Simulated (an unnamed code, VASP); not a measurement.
## Cross-check of Rb2NiF6 (Fm-3m) between VASP and the unnamed code

Wanted: the spread between two codes on one cell, functional and k mesh. The cell is taken from a series of runs on this material, whose earlier steps may have relaxed, scaled, displaced or heated it; both programs get it as it stands.

Program: the unnamed code. Level of theory: plane waves, with VASP 6.6.1 beside it; PBEsol. Results are calculated unless marked as measured.

### Step 1. Set-up

The structure is cubic, space group Fm-3m (No. 225). The conventional cell has a = 8.359 Å, b = 8.359 Å, c = 8.359 Å, α = 90.00°, β = 90.00°, γ = 90.00°. Rb has 12 F at 2.97 Å nearest. Nearest to Ni lie 6 F at 1.79 Å. Nearest to F lie 1 Ni at 1.79 Å and 4 Rb at 2.97 Å. Farther neighbours and most contacts between anions are not listed.

As a file:

```cif
data_structure
_symmetry_space_group_name_H-M 'Fm-3m'
_symmetry_Int_Tables_number 225
_cell_length_a 8.3591
_cell_length_b 8.3591
_cell_length_c 8.3591
_cell_angle_alpha 90.000
_cell_angle_beta 90.000
_cell_angle_gamma 90.000
_cell_volume 584.10
loop_
_atom_site_label
_atom_site_type_symbol
_atom_site_symmetry_multiplicity
_atom_site_Wyckoff_symbol
_atom_site_fract_x
_atom_site_fract_y
_atom_site_fract_z
_atom_site_occupancy
Rb1 Rb 8 c 0.25000 0.25000 0.75000 1
Ni1 Ni 4 a 0.00000 0.00000 0.00000 1
F1 F 24 e 0.50000 0.28635 0.00000 1
```

### Step 2. The unnamed code: relaxation of cell and atoms, PBEsol

The unnamed code runs on its default PAW (the set named soft_2) files.

The relaxed volume is the usual yardstick between codes: in a stiff, nearly cubic crystal its relative difference is about their pressure difference at one cell divided by the bulk modulus.

File input.yaml:

```yaml
crystal:
  lattice:
    - [0.0, 4.179573, 4.179573]
    - [4.179573, 0.0, 4.179573]
    - [4.179573, 4.179573, 0.0]
  atoms:
    - { symbol: Rb, position: [0.75, 0.75, 0.75] }
    - { symbol: Rb, position: [0.25, 0.25, 0.25] }
    - { symbol: Ni, position: [0.0, 0.0, 0.0] }
    - { symbol: F, position: [0.7863528, 0.2136472, 0.7863528] }
    - { symbol: F, position: [0.2136472, 0.2136472, 0.7863528] }
    - { symbol: F, position: [0.7863528, 0.7863528, 0.2136472] }
    - { symbol: F, position: [0.2136472, 0.7863528, 0.2136472] }
    - { symbol: F, position: [0.2136472, 0.7863528, 0.7863528] }
    - { symbol: F, position: [0.7863528, 0.2136472, 0.2136472] }
basis:
  ecutwfc: 420
  xc_grid: 2
hamiltonian:
  xc: pbesol
kpoints:
  mp_grid: { grid: [6, 6, 6] }
scf:
  occupations: { method: fermi_dirac, width: 0.01 }
  max_iter: 150
output:
  forces: true
  stress: true
relax:
  f_tol: 0.01
  max_steps: 60
  cell: {}
checkpoint:
  write: "../pbesol.run"
  compress: false
  write_wavefunctions: false
  write_every: 100000
```

The run is started by

```console
$ dft run input.yaml --threads 1 --pin off --max-ram 2355MiB --backend cpu --events-out ev --progress --plain --runs-dir out
```

Numbers of over 12 decimals in the logs are rounded to 6 here.

What it wrote:

```text
Engine: dft, aarch64-unknown-linux-gnu
Pseudopotentials: kind: paw
Pseudopotential: Rb, paw, valence charge 9, recommended cutoff 420 eV (normal), Rb.paw
Pseudopotential: Ni, paw, valence charge 18, recommended cutoff 420 eV (normal), Ni.paw
Pseudopotential: F, paw, valence charge 7, recommended cutoff 420 eV (normal), F.paw
Functional definition: PBEsol
  exchange = pbesol_x
  correlation = pbesol_c
Crystal: 9 atoms, lattice volume = 146.025 Å³
Basis set: ecut = 420 eV, 2837 PW (Γ), exchange–correlation on 80×80×80 points (8 copies of the dense FFT grid, shifted against one another)
Bands: 48, of which v1, the nominal top of the filled ones, is band 39 counted from 1 (38 counted from 0)
Symmetry: 48 space group operations
Space group: Fm-3m (ITA 225), of the structure as read, at distance tolerance 5.3e-5 Å
k-points: 16 of 216
Non-local potential: Rb, projectors of the file, l = 0: 3, l = 1: 2, l = 2: 2
Non-local potential: Ni, projectors of the file, l = 0: 3, l = 1: 2, l = 2: 3, l = 3: 1
Non-local potential: F, projectors of the file, l = 0: 2, l = 1: 2, l = 2: 1
PAW form: soft (Blöchl's): semilocal exchange-correlation on the pseudo side does not see the compensation charge
PAW frozen core: Rb, regenerated for the run's functional, and the local potential with it (the file was generated under x = pbe(κ = 0.804, μ = 0.219515), c = pbe(β = 0.066725))
PAW frozen core: Ni, regenerated for the run's functional, and the local potential with it (the file was generated under x = pbe(κ = 0.804, μ = 0.219515), c = pbe(β = 0.066725))
PAW frozen core: F, regenerated for the run's functional, and the local potential with it (the file was generated under x = pbe(κ = 0.804, μ = 0.219515), c = pbe(β = 0.066725))
PAW one-centre angular grid: Rb, 110 points (default); XC on 64 Gauss nodes
PAW one-centre angular grid: Ni, 590 points (default); XC on 64 Gauss nodes
PAW one-centre angular grid: F, 110 points (default); XC on 64 Gauss nodes
Initial density: superposition of atomic densities (neutral atoms: chi_scale 0, normalization atom), corrected by the library's trained network
Initial wavefunctions: pseudopotential atomic-orbital guess
Functional: x = pbesol(κ = 0.804, μ = 0.123457), c = pbesol(β = 0.046)
SCF iter   1: F=—  HF=-17044.994626 eV  |F-HF|=—  |Δ(HF+E_count)|=         —  Δρ=1.22e-2  dr2=1.34e-1  ethr=1.77e-3  ⟨swp⟩=7.6  Hψ=3057  notcnv=0
preconditioner: auto → Resta (q_TF=auto, 2.458 Å⁻¹)  ε∞=3.7  [insulator: Δε(μ)=1.787 eV  Ē_g=15.780 eV  σ=0.010 eV  W_gap=1.00  n_scr=26 (ndim 8)  ℏωp=25.7 eV  f_vac=0.179  D(μ)=0.00/eV (n_scr^D=0)  ε∞_Penn≈3.7]
SCF iter   2: F=—  HF=-17044.964273 eV  |F-HF|=—  |Δ(HF+E_count)|=   3.04e-2  Δρ=7.93e-3  dr2=5.54e-2  ethr=1.72e-4  ⟨swp⟩=2.2  Hψ=1515  notcnv=0  defer=35
SCF iter   3: F=—  HF=-17044.963083 eV  |F-HF|=—  |Δ(HF+E_count)|=   1.19e-3  Δρ=6.10e-3  dr2=4.17e-2  ethr=7.10e-5  ⟨swp⟩=2.2  Hψ=1454  notcnv=0  defer=35
SCF iter   4: F=—  HF=-17044.958337 eV  |F-HF|=—  |Δ(HF+E_count)|=   4.75e-3  Δρ=1.90e-3  dr2=4.52e-3  ethr=5.35e-5  ⟨swp⟩=2.0  Hψ=934  notcnv=0  defer=35
SCF iter   5: F=—  HF=-17044.957992 eV  |F-HF|=—  |Δ(HF+E_count)|=   3.45e-4  Δρ=3.23e-4  dr2=1.30e-4  ethr=5.80e-6  ⟨swp⟩=2.0  Hψ=890  notcnv=0  defer=35
SCF iter   6: F=—  HF=-17044.958005 eV  |F-HF|=—  |Δ(HF+E_count)|=   1.37e-5  Δρ=1.10e-4  dr2=1.31e-5  ethr=1.67e-7  ⟨swp⟩=2.0  Hψ=847  notcnv=0  defer=35
SCF iter   7: F=—  HF=-17044.957980 eV  |F-HF|=—  |Δ(HF+E_count)|=   2.55e-5  Δρ=2.50e-5  dr2=7.87e-7  ethr=1.67e-8  ⟨swp⟩=2.0  Hψ=781  notcnv=0  defer=35
SCF iter   8: F=-17044.957980 eV  HF=-17044.957980 eV  |F-HF|=2.05e-8  |Δ(HF+E_count)|=   2.17e-8  Δρ=6.73e-6  dr2=5.51e-8  ethr=1.28e-10  ⟨swp⟩=3.0  Hψ=3069  notcnv=0
SCF 1 converged in 8 iterations: F = -17044.957980 eV  dr2 = 5.51e-8
  greatest PAW one-centre occupation: 1.000 electrons in one spin orbital (limit 2), on the Ni atom at site 2 (counted from 0), in its partial waves of l = 0
relax step   1: F+E_penalty+E_count = -17044.95797999 eV  Δ(F+E_penalty+E_count) = +0.000e0 eV  max|allowed force component| = 3.836e-2 eV/Å  Δτ_max = 0.0000 Å  P = +0.325 GPa  Ω = 146.025 Å³  (8 SCF iters, dr2 threshold 1.00e-7 eV, accepted)
[...]
relax step   4: F+E_penalty+E_count = -17044.96231578 eV  Δ(F+E_penalty+E_count) = -9.133e-3 eV  max|allowed force component| = 9.295e-3 eV/Å  Δτ_max = 0.0000 Å  P = +0.084 GPa  Ω = 148.444 Å³  stress off target by 8.42e-2 GPa  SCF on the basis re-selected at this cell (its energy is not comparable with the rows above)  (8 SCF iters)
[...]
relax step   5: F+E_penalty+E_count = -17044.96057960 eV  Δ(F+E_penalty+E_count) = +1.736e-3 eV  max|allowed force component| = 3.646e-4 eV/Å  Δτ_max = 0.0026 Å  P = +0.027 GPa  Ω = 149.014 Å³  energy of the carried Pulay correction = -2.009e-3 eV  (8 SCF iters, dr2 threshold 1.77e-8 eV, accepted)
[...]
relax step   6: F+E_penalty+E_count = -17044.96228849 eV  Δ(F+E_penalty+E_count) = -1.709e-3 eV  max|allowed force component| = 2.705e-4 eV/Å  Δτ_max = 0.0000 Å  P = +0.040 GPa  Ω = 149.014 Å³  stress off target by 4.00e-2 GPa  SCF on the basis re-selected at this cell (its energy is not comparable with the rows above)  (6 SCF iters)
basis re-selected at this cell: Δ(F+E_penalty+E_count) = -1.709e-3 eV, ΔP = +0.013 GPa vs the last step (what re-selecting the basis moved, of the pressure what is left beyond the Pulay correction that the steps carried, after the strain that the cell walked since its last selection, with what the two solves' SCF thresholds leave and, on support functions, any second-order correction that the steps lacked; it is no m [...]
SCF converged after 6 iterations
Free energy (F): -17044.962288 eV
Harris-Foulkes:  -17044.962288 eV  (|F-HF|=2.18e-11)
Internal energy: -17044.962288 eV  (E = F + TS)
E sigma→0 (E₀):  -17044.962288 eV
Fermi energy:    2.596562 eV
--- Per-component energies (eV) ---
  E_band       = -967.991126
  E_kinetic    = 1894.193175
  E_local      = -11996.157497  (includes V_loc(G=0)·N_el)
  E_nonlocal   = 1414.900617
  E_hartree    = 4836.562760
  E_xc         = -814.062757
  E_vxc        = -989.256709  (∫ρ·V_xc dr)
  E_paw        = -7878.911098  (= ΣΔE_a)
  E_vpaw       = -964.809414  (= ΣTr[D̂ρ^β])
  E_aug_tail   = 0.013476  (compensation charges beyond the density's cutoff)
  E_ewald      = -4502.200251
  E_core_change = 0.699286  (= ΣΔE_core)
  E_smearing   = -0.000000  (= −TS)
  E_closure    = -0.000000  (closes the sum)
  Σ components = -17044.962288   (vs F -17044.962288, Δ=0.00e0)
--- Forces (eV/Å), atoms counted from 1 ---
  atom   1  Rb    -0.00000000    -0.00000000    -0.00000000
  atom   2  Rb     0.00000000     0.00000000     0.00000000
  atom   3  Ni    -0.00000000     0.00000000    -0.00000000
  atom   4  F      0.00000000     0.00027045    -0.00000000
  atom   5  F     -0.00000000     0.00000000    -0.00027045
  atom   6  F      0.00000000    -0.00000000     0.00027045
  atom   7  F      0.00000000    -0.00027045     0.00000000
  atom   8  F      0.00027045    -0.00000000    -0.00000000
  atom   9  F     -0.00027045     0.00000000     0.00000000
  max |Σ_I F_I| component: 1.81e-18 eV/Å
--- Stress (GPa, compression-positive) ---
        0.039983      -0.000000      -0.000000
       -0.000000       0.039983      -0.000000
       -0.000000      -0.000000       0.039983
  P = ⅓ Tr σ = 0.0400 GPa (0.400 kbar)
--- Relaxed structure (4 steps of the walk, 4 accepted, 2 SCFs on fresh bases) ---
  F+E_penalty+E_count = -17044.96228849 eV   max|allowed force component| = 2.705e-4 eV/Å   (the final SCF, on the basis selected at the relaxed cell)
  cell:  # Å, volume = 149.0144 Å³
    - [0, 4.207906, 4.207906]
    - [4.207906, 0, 4.207906]
    - [4.207906, 4.207906, 0]
  atoms:
    - { symbol: Rb, position: [0.75, 0.75, 0.75] }
    - { symbol: Rb, position: [0.250000, 0.250000, 0.250000] }
    - { symbol: Ni, position: [-2.0752400735395822e-19, 0, 1.1529111519664339e-19] }
    - { symbol: F, position: [0.787921, 0.212079, 0.787921] }
    - { symbol: F, position: [0.212079, 0.212079, 0.787921] }
    - { symbol: F, position: [0.787921, 0.787921, 0.212079] }
    - { symbol: F, position: [0.212079, 0.787921, 0.212079] }
    - { symbol: F, position: [0.212079, 0.787921, 0.787921] }
    - { symbol: F, position: [0.787921, 0.212079, 0.212079] }
```

Run time: 31 s. Hardware: 1 thread of Arm Neoverse V2, shared host; peak memory 0.43 GiB.

In the SCF lines HF is the Harris–Foulkes energy and dr2 the Hartree energy of the density residual, in eV; the loop may stop once dr2 is under the threshold and the program's other checks hold. Hψ counts applications of the Hamiltonian.

(Continued in part 2 of 2.)

[Lines on the potential files, build, host, timing and source positions are cut from VASP's logs without a mark.]

[Logs are printed without paths, hosts, clocks, repeated set-up lines and the standing remarks that a program may print on its own settings, such as how far it seeks lower states.]

[Hosts, paths, dates, database ids (printed as entryN), source tags and the programs' standing remarks are cut or masked in the printed files.]

[VASP runs that did not converge can be left out without a line of their own.]
